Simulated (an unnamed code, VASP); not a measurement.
# Cross-check of TiS2 between VASP and the unnamed code, part 2 of 2

One calculation is typed for both programs; each brings its own data sets. How far apart do they land? The cell is taken from a series of runs on this material, whose earlier steps may have relaxed, scaled, displaced or heated it; both programs get it as it stands.

VASP 6.6.1 and the unnamed code.

So far: The starting structure; VASP: zone-centre phonons, PBEsol with D3(BJ).

## Step 3: unnamed code: zone-centre phonons, PBEsol with D3(BJ)

Level of this step: the unnamed code beside VASP: Kohn-Sham DFT, plane waves, PBEsol with D3(BJ) (unnamed code).

The unnamed code runs on its PAW soft_1 files.

The same cell, functional, mesh and smearing now go to the unnamed code, which takes its cutoff from its data sets.

Contents of input.yaml:

```yaml
crystal:
  lattice:
    - [3.2613136047, 0.0, 0.0]
    - [-1.6306568024, 2.8243804314, 0.0]
    - [0.0, 0.0, 5.2444116444]
  atoms:
    - { symbol: S, position: [0.3333333333, 0.6666666667, 0.2749445561] }
    - { symbol: S, position: [0.6666666667, 0.3333333333, 0.7250554439] }
    - { symbol: Ti, position: [0.0, 0.0, 0.0] }
kpoints:
  mp_grid: { grid: [15, 15, 8] }
hamiltonian:
  xc: pbesol
  dispersion: d3bj
  pseudopotentials: { kind: paw, paw: { folder: soft_1 }, xc_functional: pbe }
scf:
  occupations: { method: methfessel_paxton, width: 0.2 }
output:
  eigenvalues: true
phonons:
  method: dfpt
```

Run with:

```
$ dft run input.yaml --threads 4 --pin off --max-ram 10240MiB --backend cpu --events-out ev --progress --plain --runs-dir out
```

Numbers of over 12 decimals in the logs are rounded to 6 here.

Log:

```text
Engine: dft, aarch64-unknown-linux-gnu
Pseudopotentials: kind: paw
Pseudopotential: S, paw, valence charge 6, recommended cutoff 420 eV (normal), soft_1/S.paw
Pseudopotential: Ti, paw, valence charge 12, recommended cutoff 420 eV (normal), soft_1/Ti.paw
Functional definition: PBEsol
  exchange = pbesol_x
  correlation = pbesol_c
Crystal: 3 atoms, lattice volume = 48.307 Å³
Basis set: ecut = 420 eV, 965 PW (Γ), exchange–correlation on 48×48×72 points (8 copies of the dense FFT grid, shifted against one another)
Bands: 16, of which v1, the nominal top of the filled ones, is band 12 counted from 1 (11 counted from 0)
Symmetry: 12 space group operations
k-points: 488 of 1800 (irreducible under 2 space group operations, time reversal used)
Non-local potential: S, projectors of the file, l = 0: 2, l = 1: 2, l = 2: 1
Non-local potential: Ti, projectors of the file, l = 0: 3, l = 1: 2, l = 2: 3, l = 3: 1
PAW form: soft (Blöchl's): semilocal exchange-correlation on the pseudo side does not see the compensation charge
PAW frozen core: S, regenerated for the run's functional, and the local potential with it (the file was generated under x = pbe(κ = 0.804, μ = 0.219515), c = pbe(β = 0.066725))
PAW frozen core: Ti, regenerated for the run's functional, and the local potential with it (the file was generated under x = pbe(κ = 0.804, μ = 0.219515), c = pbe(β = 0.066725))
PAW one-centre angular grid: S, 110 points (default); XC on 64 Gauss nodes
PAW one-centre angular grid: Ti, 590 points (default); XC on 64 Gauss nodes
Initial density: superposition of atomic densities (chi_scale 0.1, normalization cell, long waves kept (reshape's long-wave potential 0.04 eV rms))
Initial wavefunctions: pseudopotential atomic-orbital guess
Functional: x = pbesol(κ = 0.804, μ = 0.123457), c = pbesol(β = 0.046)
SCF iter   1: F=—  HF=-4251.302916 eV  |F-HF|=—  |Δ(HF+E_count)|=         —  Δρ=1.16e-1  dr2=2.00e1  ethr=3.10e-3  ⟨swp⟩=5.2  Hψ=41619  notcnv=0
preconditioner: auto → Kerker (q_TF=auto, 2.428 Å⁻¹)  [metal: Δε(μ)=0.031 eV  Ē_g=6.874 eV  σ=0.200 eV  W_gap=0.13  n_scr=10 (ndim 8)  ℏωp=21.4 eV  f_vac=0.000  D(μ)=1.28/eV (n_scr^D=2)]
SCF iter   2: F=—  HF=-4249.745681 eV  |F-HF|=—  |Δ(HF+E_count)|=    1.56e0  S|Δr|=    0.00e0  Δρ=6.12e-2  dr2=6.65e0  ethr=3.10e-3  ⟨swp⟩=2.9  Hψ=14695  notcnv=0
SCF iter   3: F=—  HF=-4248.862222 eV  |F-HF|=—  |Δ(HF+E_count)|=   8.83e-1  S|Δr|=    0.00e0  Δρ=1.20e-2  dr2=1.95e-1  ethr=3.10e-3  ⟨swp⟩=3.3  Hψ=13838  notcnv=0  defer=3
SCF iter   4: F=—  HF=-4248.831307 eV  |F-HF|=—  |Δ(HF+E_count)|=   3.09e-2  S|Δr|=    0.00e0  Δρ=3.81e-3  dr2=8.03e-3  ethr=8.14e-4  ⟨swp⟩=1.8  Hψ=12030  notcnv=0
SCF iter   5: F=—  HF=-4248.830206 eV  |F-HF|=—  |Δ(HF+E_count)|=   1.10e-3  S|Δr|=    0.00e0  Δρ=1.54e-3  dr2=1.51e-3  ethr=3.35e-5  ⟨swp⟩=2.3  Hψ=11498  notcnv=0
SCF iter   6: F=—  HF=-4248.830218 eV  |F-HF|=—  |Δ(HF+E_count)|=   1.20e-5  S|Δr|=    0.00e0  Δρ=4.20e-4  dr2=1.17e-4  ethr=6.29e-6  ⟨swp⟩=2.5  Hψ=11792  notcnv=0
SCF iter   7: F=—  HF=-4248.830217 eV  |F-HF|=—  |Δ(HF+E_count)|=   9.34e-7  S|Δr|=    0.00e0  Δρ=6.90e-5  dr2=3.12e-6  ethr=4.88e-7  ⟨swp⟩=2.8  Hψ=13635  notcnv=0
SCF iter   8: F=—  HF=-4248.830215 eV  |F-HF|=—  |Δ(HF+E_count)|=   1.64e-6  S|Δr|=    0.00e0  Δρ=1.40e-5  dr2=1.09e-7  ethr=1.30e-8  ⟨swp⟩=2.2  Hψ=10947  notcnv=0
SCF iter   9: F=—  HF=-4248.830215 eV  |F-HF|=—  |Δ(HF+E_count)|=   6.71e-8  S|Δr|=    0.00e0  Δρ=5.50e-6  dr2=1.78e-8  ethr=4.53e-10  ⟨swp⟩=2.4  Hψ=12031  notcnv=0
SCF iter  10: F=—  HF=-4248.830215 eV  |F-HF|=—  |Δ(HF+E_count)|=   1.73e-9  S|Δr|=    0.00e0  Δρ=5.04e-7  dr2=1.14e-10  ethr=7.40e-11  ⟨swp⟩=2.6  Hψ=12549  notcnv=0
SCF iter  11: F=-4248.830215 eV  HF=-4248.830215 eV  |F-HF|=2.73e-12  |Δ(HF+E_count)|=  8.28e-11  S|Δr|=    0.00e0  Δρ=1.11e-7  dr2=4.62e-12  ethr=1.00e-12  ⟨swp⟩=7.9  Hψ=42107  notcnv=0
the search or the solves at the SCF's close seem to have found levels that the self-consistency loop had missed (the run counts 4). By its estimate they hold under 1e-12 electrons; where the run keeps them, the occupations were computed again with them
SCF 1 converged in 11 iterations: F = -4248.830215 eV  dr2 = 4.62e-12
  greatest PAW one-centre occupation: 0.998 electrons in one spin orbital (limit 2), on the Ti atom at site 2 (counted from 0), in its partial waves of l = 0
DFPT response loops at Γ: preconditioner auto → Kerker (q_TF=auto, 2.428 Å⁻¹) (partly filled bands, converged f_vac=0.000); β = 1.00, the filter's whole step (`scf.mixing.beta` (0.50) is not read by the response loops under this deck's `scf.mixing.preconditioner`; to damp them name `kerker` or `kerker_dos`, under which they read `scf.mixing.beta`, and type it under 1.00, their step now; both keys bind the ground state too); Broyden in place of MSR1
SCF converged after 11 iterations
Stability not checked: this state was not tested for a lower state beside it, because cold or Methfessel-Paxton smearing, or corrected tetrahedra, fill the levels in a way that the test cannot read (fill_not_monotonic; see scf.lower_state_search)
Free energy (F): -4248.830215 eV
Harris-Foulkes:  -4248.830215 eV  (|F-HF|=2.73e-12)
Internal energy: -4248.830306 eV  (E = F + TS)
E sigma→0 (E₀):  -4248.830238 eV
Entropy (-TS):   0.000091 eV (0.030 meV/atom)
Fermi energy:    10.220313 eV
--- Per-component energies (eV) ---
  E_band       = -157.148441
  E_kinetic    = 495.058013
  E_local      = -1383.285757  (includes V_loc(G=0)·N_el)
  E_nonlocal   = 130.753932
  E_hartree    = 552.663775
  E_xc         = -293.640250
  E_vxc        = -313.327071  (∫ρ·V_xc dr)
  E_paw        = -2201.159799  (= ΣΔE_a)
  E_vpaw       = -191.675054  (= ΣTr[D̂ρ^β])
  E_aug_tail   = -0.000078  (compensation charges beyond the density's cutoff)
  E_ewald      = -1548.291427
  E_disp       = -1.191998  (pairwise vdW)
  E_core_change = 0.263283  (= ΣΔE_core)
  E_smearing   = 0.000091  (= −TS)
  E_closure    = -0.000000  (closes the sum)
  Σ components = -4248.830215   (vs F -4248.830215, Δ=0.00e0)
--- Band table (eV; the first three rows and the last of 488) ---
  k-point 0: bands = [... 8 lower, 7.4837, 10.6571, 10.6571, 10.8981, 10.9167, 10.9167, 11.0415, 13.7297]
  k-point 1: bands = [... 8 lower, 7.5010, 10.1229, 10.5727, 10.5727, 10.9124, 10.9124, 11.5493, 13.8492]
  k-point 2: bands = [... 8 lower, 7.5449, 9.0813, 10.3902, 10.3902, 10.8932, 10.8932, 11.8738, 14.1332]
  k-point 487: bands = [... 8 lower, 6.4522, 6.9667, 7.4808, 8.3173, 11.3836, 12.1406, 12.5247, 13.5737]
--- Phonons (Γ-DFPT): 4 representative perturbations + reference, on 488 of 1800 k-points (Σ response iterations 12) ---
  k mesh reduced under 2 symmetry operations, with k and −k counted as one. Each operation leaves every solved perturbation unchanged. A smaller set is not used because it would not reduce the number of displacements times k-points to solve
  ASR residual: 4.285e-5 → 0.000e0 eV/Å²; symmetrization residual: 5.969e-6 eV/Å²
  pairwise dispersion correction: d3bj (s6 = 1.0, s8 = 2.9491, a1 = 0.4466, a2_bohr = 6.1742), with the weights of each atom's references fixed at the reference crystal's, and the forces and stress that the weights' published response gives there kept as a pressure on the atom's counted neighbours (hamiltonian.dispersion)
  ASR residual per site (eV/Å²): 5.35e-6 5.35e-6 4.28e-5
  Γ frequencies (cm⁻¹): 0.00 0.00 0.00 221.21 221.21 254.84 254.84 366.01 420.04
  non-analytic LO–TO correction: not included (Born effective charges unavailable; polar crystals: no LO–TO splitting at Γ)
```

Elapsed: 43 s, on 4 threads of Arm Neoverse V1, shared host; peak memory 1.3 GiB.

## Step 4: Comparison

Known differences besides the potentials themselves: the cutoff is 420 eV in the unnamed code and 500 eV in VASP; the unnamed code makes its cores anew for this functional, VASP keeps those of its PBE data sets; the unnamed code takes the dispersion share of the force constants at frozen C6 weights, VASP differentiates the full forces; VASP uses finite displacements, the unnamed code perturbation theory. Total energies have different zeros and are not compared.

Compared:

```tsv
quantity	unnamed code	VASP	difference
optical mode 1 to 2 (cm⁻¹)	221.2	220.5	+0.31 %
optical mode 3 to 4 (cm⁻¹)	254.8	254.8	+0.02 %
optical mode 5 (cm⁻¹)	366.0	365.9	+0.02 %
optical mode 6 (cm⁻¹)	420.0	420.7	-0.16 %
```

Modes are paired by rising frequency, not by their patterns, so a pair may set unlike modes beside each other; they are those without the splitting of longitudinal modes.

## Step 5: Results

| Item | Value |
| --- | --- |
| r.m.s. difference of the optical zone-centre modes, each program's sorted by frequency (zone-centre phonons, PBEsol with D3(BJ)) | 0.49 cm⁻¹ |

The r.m.s. difference of the optical zone-centre modes, each program's sorted by frequency is 0.49 cm⁻¹ (zone-centre phonons, PBEsol with D3(BJ)). Such differences can come from data sets, numerical settings and the points named under the comparisons, not from the functional's error against experiment.

[Lines on the potential files, build, host, timing and source positions are cut from VASP's logs without a mark.]

[Logs are printed without paths, hosts, clocks, repeated set-up lines and the standing remarks that a program may print on its own settings, such as how far it seeks lower states.]

[Hosts, paths, dates, database ids (printed as entryN), source tags and the programs' standing remarks are cut or masked in the printed files.]

[VASP runs that did not converge can be left out without a line of their own.]
